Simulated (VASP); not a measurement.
# CaPd in VASP: notebook

Runs on CaPd. Level: PBEsol. Tasks: single point.

All numbers are computed with VASP 6.6.1; they aren't measurements. Logs are shortened: lines on timing, memory, paths and dates and some standing lists are left out, and cuts for length are marked.

**1. The cell of the first run**

The cell holds layers a few Å apart, 4 atoms: a = 3.506 Å, b = 3.506 Å, c = 8.011 Å, α = 90.00°, β = 90.00°, γ = 90.00°.

**2. Single point, PBEsol**

INCAR

```
SYSTEM = CaPd
  PREC = Accurate
  ENCUT = 520
  EDIFF = 1E-6
  ISMEAR = 1
  SIGMA = 0.1
  LREAL = .FALSE.
  LASPH = .TRUE.
  NELM = 80
  ALGO = Normal
  ISIF = 2
  LWAVE = .FALSE.
  LCHARG = .FALSE.
  GGA = PS
  NBANDS = 28
```

KPOINTS

```
regular mesh
0
G
  5 5 3
  0 0 0
```

POSCAR

```
CaPd
1.0
    3.5056900000      0.0000000000      0.0000000000
    0.0000000000      3.5056900000      0.0000000000
    0.0000000000      0.0000000000      8.0113800000
Ca Pd
2 2
Direct
    0.0000000000      0.0000000000      0.0000000000
    0.0000000000      0.0000000000      0.4375887800
    0.5000000000      0.5000000000      0.2187943900
    0.5000000000      0.5000000000      0.6563831699
```

Potentials or basis: VASP PAW PBE potentials, release 64 (Ca_sv, Pd).

Command:

```bash
$ cat potpaw_PBE.64/Ca_sv/POTCAR potpaw_PBE.64/Pd/POTCAR > POTCAR
$ mpirun -np 1 vasp_std > vasp.out
```

OUTCAR:

```text
SYSTEM = CaPd
   PREC = Accurate
   ENCUT = 520
   EDIFF = 1E-6
   ISMEAR = 1
   LREAL = .FALSE.
   LASPH = .TRUE.
   NELM = 80
   ISIF = 2
   GGA = PS

 ion  position               nearest neighbor table
   1  0.000  0.000  0.000-   3 3.04   3 3.04   3 3.04   3 3.04
   2  0.000  0.000  0.438-   4 3.04   4 3.04   4 3.04   4 3.04   3 3.04   3 3.04   3 3.04   3 3.04

   3  0.500  0.500  0.219-   1 3.04   2 3.04   1 3.04   2 3.04   1 3.04   2 3.04   1 3.04   2 3.04

   4  0.500  0.500  0.656-   2 3.04   2 3.04   2 3.04   2 3.04

  LATTYP: Found a simple tetragonal cell.
 ALAT       =     3.5056900000
 C/A-ratio  =     2.2852505498

  Lattice vectors:

 A1 = (   3.5056900000,   0.0000000000,   0.0000000000)
 A2 = (   0.0000000000,   3.5056900000,   0.0000000000)
 A3 = (   0.0000000000,   0.0000000000,   8.0113800000)

Analysis of symmetry for initial positions (statically):
=====================================================================
 Subroutine PRICEL returns:
 Original cell was already a primitive cell.

 Routine SETGRP: Setting up the symmetry group for a
 simple tetragonal supercell.

 Subroutine GETGRP returns: Found  8 space group operations
 (whereof  8 operations were pure point group operations)
 out of a pool of 16 trial point group operations.

The static configuration has the point symmetry C_4v.

Analysis of symmetry for dynamics (positions and initial velocities):
=====================================================================
 Subroutine PRICEL returns:
 Original cell was already a primitive cell.

 Routine SETGRP: Setting up the symmetry group for a
 simple tetragonal supercell.

 Subroutine GETGRP returns: Found  8 space group operations
 (whereof  8 operations were pure point group operations)
 out of a pool of 16 trial point group operations.

The dynamic configuration has the point symmetry C_4v.

 Subroutine INISYM returns: Found  8 space group operations
 (whereof  8 operations are pure point group operations),
 and found     1 'primitive' translations

----------------------------------------------------------------------------------------

                                     Primitive cell

  volume of cell :      98.4588

  direct lattice vectors                    reciprocal lattice vectors
     3.505690000  0.000000000  0.000000000     0.285250550  0.000000000  0.000000000
     0.000000000  3.505690000  0.000000000     0.000000000  0.285250550  0.000000000
[... 76 lines left out ...]
   EDIFF  = 0.1E-05   stopping-criterion for ELM
   LREAL  =      F    real-space projection
   EDIFFG = 0.1E-04   stopping-criterion for IOM
   NSW    =      0    number of steps for IOM
   IBRION =     -1    ionic relax: 0-MD 1-quasi-New 2-CG
   NFREE  =      0    steps in history (QN), initial steepest desc. (CG)
   ISIF   =      2    stress and relaxation
   ISYM   =      2    0-nonsym 1-usesym 2-fastsym
   POTIM  = 0.5000    time-step for ionic-motion
   TEBEG  =    0.0;   TEEND  =   0.0 temperature during run
   PSTRESS=    0.0 pullay stress
   NELECT =      40.0000    total number of electrons
   NUPDOWN=      -1.0000    fix difference up-down
   EMIN   =  10.00;   EMAX   =-10.00  energy-range for DOS
   EFERMI =   0.00;   METHOD = LEGACY
   ISMEAR =     1;   SIGMA  =   0.10  broadening in eV -4-tet -1-fermi 0-gaus
   EFERMI_NEDOS =   21; number of points for ismear=-14 and -15
   IALGO  =     38    algorithm
   IMIX   =      4    mixing-type and parameters
     AMIX     =   0.40;   BMIX     =  1.00
     AMIX_MAG =   1.60;   BMIX_MAG =  1.00
  volume/ion in A,a.u.               =      24.61       166.11
  Fermi-wavevector in a.u.,A,eV,Ry     =   1.212486  2.291266 20.002226  1.470122
  Thomas-Fermi vector in A             =   2.347968
   LORBIT       =      0    0 simple, 1 ext, 2 COOP (PROOUT), +10 PAW based schemes
   GGA     = PS    functional components
   LHFCALC =     F    Hartree Fock is set to
   AEXX    =    0.0000 exact exchange contribution
   IVDW    =     0    specifies the selected vdW correction
   LEPSILON=     F    determine dielectric tensor
   LRPA    =     F    only Hartree local field effects (RPA)
 non-spin polarized calculation
 Methfessel and Paxton  Order N= 1 SIGMA  =   0.10
  energy-cutoff  :      520.00
  volume of cell :       98.46
 maximum number of plane-waves:      2678
 NGX is ok and might be reduce to    28
   NGX = 13   NGY = 13   NGZ = 29

 number of electron      39.9999993 magnetization

 Free energy of the ion-electron system (eV)
  ---------------------------------------------------
  ext. energy  EPLUGINS =         0.00000000
  ---------------------------------------------------
  free energy    TOTEN  =       -17.94028128 eV

  energy without entropy =      -17.93766808  energy(sigma->0) =      -17.93941021

 E-fermi :   4.3165     XC(G=0):  -9.9839

 val. band max:        3.9913089737   @ k =   0.4000   0.2000   0.0000
 cond. band min:       4.3313956953   @ k =   0.4000   0.4000   0.3333
 fundamental gap:      0.3400867216
 Fermi energy:         4.3165199958

 k-point     1 :       0.0000    0.0000    0.0000
  band No.  band energies     occupation
      1     -36.8560      2.00000
      2     -35.9912      2.00000
      3     -17.9249      2.00000
      4     -17.8566      2.00000
      5     -17.8566      2.00000
      6     -17.1101      2.00000
[... 361 lines left out ...]
     27       8.4325      0.00000
     28       9.0911      0.00000

------------------------ aborting loop because EDIFF is reached ----------------------------------------

  FORCE on cell =-STRESS in cart. coord.  units (eV):
  Direction    XX          YY          ZZ          XY          YZ          ZX
  --------------------------------------------------------------------------------------
  -------------------------------------------------------------------------------------
  Total       -2.6640472     -2.6640472     -4.7133860      0.0000000      0.0000000      0.0000000
  in kB      -43.3509028    -43.3509028    -76.6989186      0.0000000      0.0000000      0.0000000
  external PRESSURE =     -54.4669080 kB  Pullay stress =       0.0000000 kB

 VOLUME and BASIS-vectors are now :
 -----------------------------------------------------------------------------
  energy-cutoff  :      520.00
  volume of cell :       98.46
      direct lattice vectors                 reciprocal lattice vectors
     3.505690000  0.000000000  0.000000000     0.285250550  0.000000000  0.000000000
     0.000000000  3.505690000  0.000000000     0.000000000  0.285250550  0.000000000
     0.000000000  0.000000000  8.011380000     0.000000000  0.000000000  0.124822440

 POSITION                                       TOTAL-FORCE (eV/Angst)
 -----------------------------------------------------------------------------------
      0.00000      0.00000      0.00000         0.000000      0.000000     -0.911458
      0.00000      0.00000      3.50569        -0.000000      0.000000      0.807128
      1.75284      1.75284      1.75285        -0.000000      0.000000     -0.118080
      1.75284      1.75284      5.25853        -0.000000     -0.000000      0.222410
 -----------------------------------------------------------------------------------
    total drift:                                0.000000      0.000000      0.000538

  FREE ENERGIE OF THE ION-ELECTRON SYSTEM (eV)
  ---------------------------------------------------
  free  energy   TOTEN  =       -17.9402812805 eV

  energy  without entropy=      -17.9376680803  energy(sigma->0) =      -17.93941021
```

OSZICAR:

```text
N       E                     dE             d eps       ncg     rms          rms(c)
DAV:   1     0.325906085332E+03    0.32591E+03   -0.19735E+04   672   0.138E+03
DAV:   2    -0.164653754189E+01   -0.32755E+03   -0.31818E+03   720   0.360E+02
DAV:   3    -0.178668513273E+02   -0.16220E+02   -0.15971E+02  1172   0.684E+01
DAV:   4    -0.185662048247E+02   -0.69935E+00   -0.69643E+00   940   0.122E+01
DAV:   5    -0.185912647254E+02   -0.25060E-01   -0.25055E-01   988   0.170E+00    0.658E+00
DAV:   6    -0.181406896283E+02    0.45058E+00   -0.45364E+00   864   0.119E+01    0.332E+00
DAV:   7    -0.179682417026E+02    0.17245E+00   -0.10436E+00   812   0.584E+00    0.213E+00
DAV:   8    -0.179446143830E+02    0.23627E-01   -0.99806E-02  1000   0.187E+00    0.741E-01
DAV:   9    -0.179410342230E+02    0.35802E-02   -0.26281E-02  1028   0.110E+00    0.235E-01
DAV:  10    -0.179402009942E+02    0.83323E-03   -0.67033E-03   860   0.517E-01    0.772E-02
DAV:  11    -0.179402489291E+02   -0.47935E-04   -0.53768E-04   896   0.145E-01    0.352E-02
DAV:  12    -0.179402819706E+02   -0.33041E-04   -0.10242E-04   940   0.565E-02    0.107E-02
DAV:  13    -0.179402811456E+02    0.82494E-06   -0.19557E-05   808   0.242E-02    0.331E-03
DAV:  14    -0.179402812805E+02   -0.13492E-06   -0.80936E-07   488   0.697E-03
   1 F= -.17940281E+02 E0= -.17939410E+02  d E =-.261320E-02
```

stdout:

```text
POSCAR found type information on POSCAR CaPd
 POSCAR found :  2 types and       4 ions
 scaLAPACK will be used
 -----------------------------------------------------------------------------
|                                                                             |
|                                                                             |
|     You enforced a specific xc type in the INCAR file but a different       |
|     I HOPE YOU KNOW WHAT YOU ARE DOING!                                     |
|                                                                             |
 -----------------------------------------------------------------------------

 LDA part: xc-table for (Slater+PW92), standard interpolation
 POSCAR, INCAR and KPOINTS ok, starting setup
 FFT: planning ... GRIDC
 FFT: planning ... GRID_SOFT
 FFT: planning ... GRID
 WAVECAR not read
 entering main loop
```

Run time: 20 s. Hardware: 1 thread of Intel Xeon Platinum 8559C (Emerald Rapids), shared host; peak memory 0.21 GiB.

What came out:

| Property | Result |
| --- | --- |
| Free energy | -17.9403 eV |
| Largest force | 0.911 eV/Å |
| Band gap on the k mesh | zero (bands 20 and 21 overlap by 1.40 eV) |

Forces on the atoms (eV/Å):
```
Ca   0.000  0.000 -0.911
Ca   0.000  0.000  0.807
Pd   0.000  0.000 -0.118
Pd   0.000  0.000  0.222
```

Levels at points of the mesh, in eV from the Fermi level:
```tsv
k point	band 16	band 17	band 18	band 19	band 20	band 21	band 22	band 23	band 24	band 25
(0.00, 0.00, 0.00)	-2.23	-2.06	-1.54	-1.54	-1.22	-1.16	1.79	2.45	2.69	3.51
```

Caveat: the PAW data sets were made with another functional, which shifts forces and pressure a little.

**3. Single point, PBEsol**

This run uses another cell than the first one, of 27.69 Å³/atom.

INCAR

```
SYSTEM = CaPd
PREC     = Accurate       ! precision mode
ENCUT    = 520            ! plane-wave cutoff, eV
EDIFF    = 1E-6           ! SCF threshold, eV
ISMEAR   = 1              ! smearing method
SIGMA    = 0.1            ! smearing width, eV
LREAL    = .FALSE.        ! projectors in reciprocal space
LASPH    = .TRUE.         ! aspherical terms in the spheres
NELM     = 100            ! most SCF steps
ALGO     = Normal         ! electronic algorithm
ISIF     = 2              ! what is computed and relaxed
LWAVE    = .FALSE.        ! write WAVECAR
LCHARG   = .FALSE.        ! write CHGCAR
GGA      = PS             ! functional
NBANDS   = 28             ! bands
```

KPOINTS

```
Automatic mesh
0
G
  5 5 3
  0 0 0
```

POSCAR

```
CaPd
1.0
    3.5056900000      0.0000000000      0.0000000000
    0.0000000000      3.5056900000      0.0000000000
    0.0000000000      0.0000000000      9.0113800000
Ca Pd
2 2
Direct
    0.0000000000      0.0000000000      0.0000000000
    0.0000000000      0.0000000000      0.3890292053
    0.5000000000      0.5000000000      0.1945146026
    0.5000000000      0.5000000000      0.5835438079
```

Potentials or basis: VASP PAW PBE potentials, release 64 (Ca_sv, Pd).

Command:

```bash
$ cat potpaw_PBE.64/Ca_sv/POTCAR potpaw_PBE.64/Pd/POTCAR > POTCAR
$ mpirun -np 1 vasp_std > vasp.out
```

Wall time 24 s (1 thread of Intel Xeon Platinum 8559C (Emerald Rapids), shared host); peak memory 0.22 GiB.

It converged, with:

```
Free energy            : -17.0576 eV
Largest force          : 1.036 eV/Å
Band gap on the k mesh : zero (bands 20 and 21 overlap by 1.20 eV)
```

Forces in eV/Å, atoms in the order of the input:
```
Ca   0.000  0.000 -0.334
Ca   0.000  0.000  1.036
Pd   0.000  0.000 -0.349
Pd   0.000  0.000 -0.354
```

Levels at points of the mesh, in eV from the Fermi level:
| k point | band 18 | band 19 | band 20 | band 21 | band 22 | band 23 |
| --- | --- | --- | --- | --- | --- | --- |
| (0.00, 0.00, 0.00) | -1.27 | -1.27 | -1.21 | -0.96 | 1.43 | 1.96 |

Caveat: the PAW data sets were made with another functional, which shifts forces and pressure a little.

**4. Single point, PBEsol**

This run uses another cell than the first one, of 30.76 Å³/atom.

INCAR

```
ALGO = Normal
EDIFF = 1E-6
ENCUT = 520
GGA = PS
ISIF = 2
ISMEAR = 1
LASPH = T
LCHARG = T
LELF = T
LREAL = F
LVHAR = T
LWAVE = F
NBANDS = 28
NELM = 80
PREC = Accurate
SIGMA = 0.1
```

KPOINTS

```
k-points
0
Gamma
  5 5 3
```

POSCAR

```
CaPd
1.0
    3.5056900000      0.0000000000      0.0000000000
    0.0000000000      3.5056900000      0.0000000000
    0.0000000000      0.0000000000     10.0113800000
Ca Pd
2 2
Direct
    0.0000000000      0.0000000000      0.0000000000
    0.0000000000      0.0000000000      0.3501705060
    0.5000000000      0.5000000000      0.1750852530
    0.5000000000      0.5000000000      0.5252557589
```

Command:

```bash
$ cat potpaw_PBE.64/Ca_sv/POTCAR potpaw_PBE.64/Pd/POTCAR > POTCAR
$ mpirun -np 1 vasp_std > vasp.out
```

Wall time 43 s (1 thread of Intel Xeon Platinum 8559C (Emerald Rapids), shared host); peak memory 0.24 GiB.

The run converged. Its results:

```yaml
Free_energy: -16.5815 eV
Largest_force: 1.057 eV/Å
Band_gap_on_the_k_mesh: zero (bands 20 and 21 overlap by 1.15 eV)
```

Forces on the atoms (eV/Å):
```
Ca   0.000  0.000  0.094
Ca   0.000  0.000  1.057
Pd   0.000  0.000 -0.433
Pd   0.000  0.000 -0.718
```

Levels at points of the mesh, in eV from the Fermi level:
```tsv
k point	band 18	band 19	band 20	band 21	band 22	band 23
(0.00, 0.00, 0.00)	-1.13	-1.13	-0.92	-0.85	1.39	1.75
```

Caveat: the PAW data sets were made with another functional, which shifts forces and pressure a little.

**5. Single point, PBEsol**

This run uses another cell than the first one.

INCAR

```
PREC = Accurate
ENCUT = 520
EDIFF = 1E-7
ISMEAR = 1
SIGMA = 0.1
LREAL = F
LASPH = T
NELM = 100
ALGO = Normal
ISIF = 2
LWAVE = F
LCHARG = T
GGA = PS
LELF = T
LVHAR = T
NBANDS = 28
```

KPOINTS

```
regular mesh
0
Gamma
  5 5 3
```

POSCAR

```
CaPd
1.0
    3.5056900000      0.0000000000      0.0000000000
    0.0000000000      3.5056900000      0.0000000000
    0.0000000000      0.0000000000     12.0113800000
Ca Pd
2 2
Direct
    0.0000000000      0.0000000000      0.0000000000
    0.0000000000      0.0000000000      0.2918640489
    0.5000000000      0.5000000000      0.1459320245
    0.5000000000      0.5000000000      0.4377960734
```

Command:

```bash
$ cat potpaw_PBE.64/Ca_sv/POTCAR potpaw_PBE.64/Pd/POTCAR > POTCAR
$ mpirun -np 1 vasp_std > vasp.out
```

It took 50 s on 1 thread of Intel Xeon Platinum 8559C (Emerald Rapids), shared host; peak memory 0.26 GiB.

It converged, with:

* Free energy: -16.3290 eV
* Largest force: 1.046 eV/Å
* Band gap on the k mesh: zero (bands 20 and 21 overlap by 0.82 eV)

Forces on the atoms (eV/Å):
```
Ca   0.000  0.000  0.305
Ca   0.000  0.000  1.046
Pd   0.000  0.000 -0.446
Pd   0.000  0.000 -0.905
```

Levels at points of the mesh, in eV from the Fermi level:
```tsv
k point	band 18	band 19	band 20	band 21	band 22	band 23
(0.00, 0.00, 0.00)	-1.08	-1.08	-0.82	-0.48	1.00	1.42
```

Caveat: the PAW data sets were made with another functional, which shifts forces and pressure a little.

**6. Summary**

```csv
cell,gap on the mesh (eV),largest force (eV/Å)
"a = 3.506, b = 3.506, c = 8.011 Å, 4 atoms",none,0.91
"a = 3.506, b = 3.506, c = 9.011 Å, 4 atoms",none,1.04
"a = 3.506, b = 3.506, c = 10.011 Å, 4 atoms",none,1.06
"a = 3.506, b = 3.506, c = 12.011 Å, 4 atoms",none,1.05
```

Alike in all rows: task single point; level PBEsol; potentials or basis VASP PAW PBE potentials, release 64 (Ca_sv, Pd); no spin polarisation; k mesh 5 × 5 × 3; cutoff (eV) 520; smearing methfessel-paxton 0.1 eV.

Caveats: the PAW data sets were made with another functional, which shifts forces and pressure a little.

Absolute energies hang on the potentials; compare differences alone.

The gap in the log of VASP goes by the Fermi energy; the results here count the filled bands.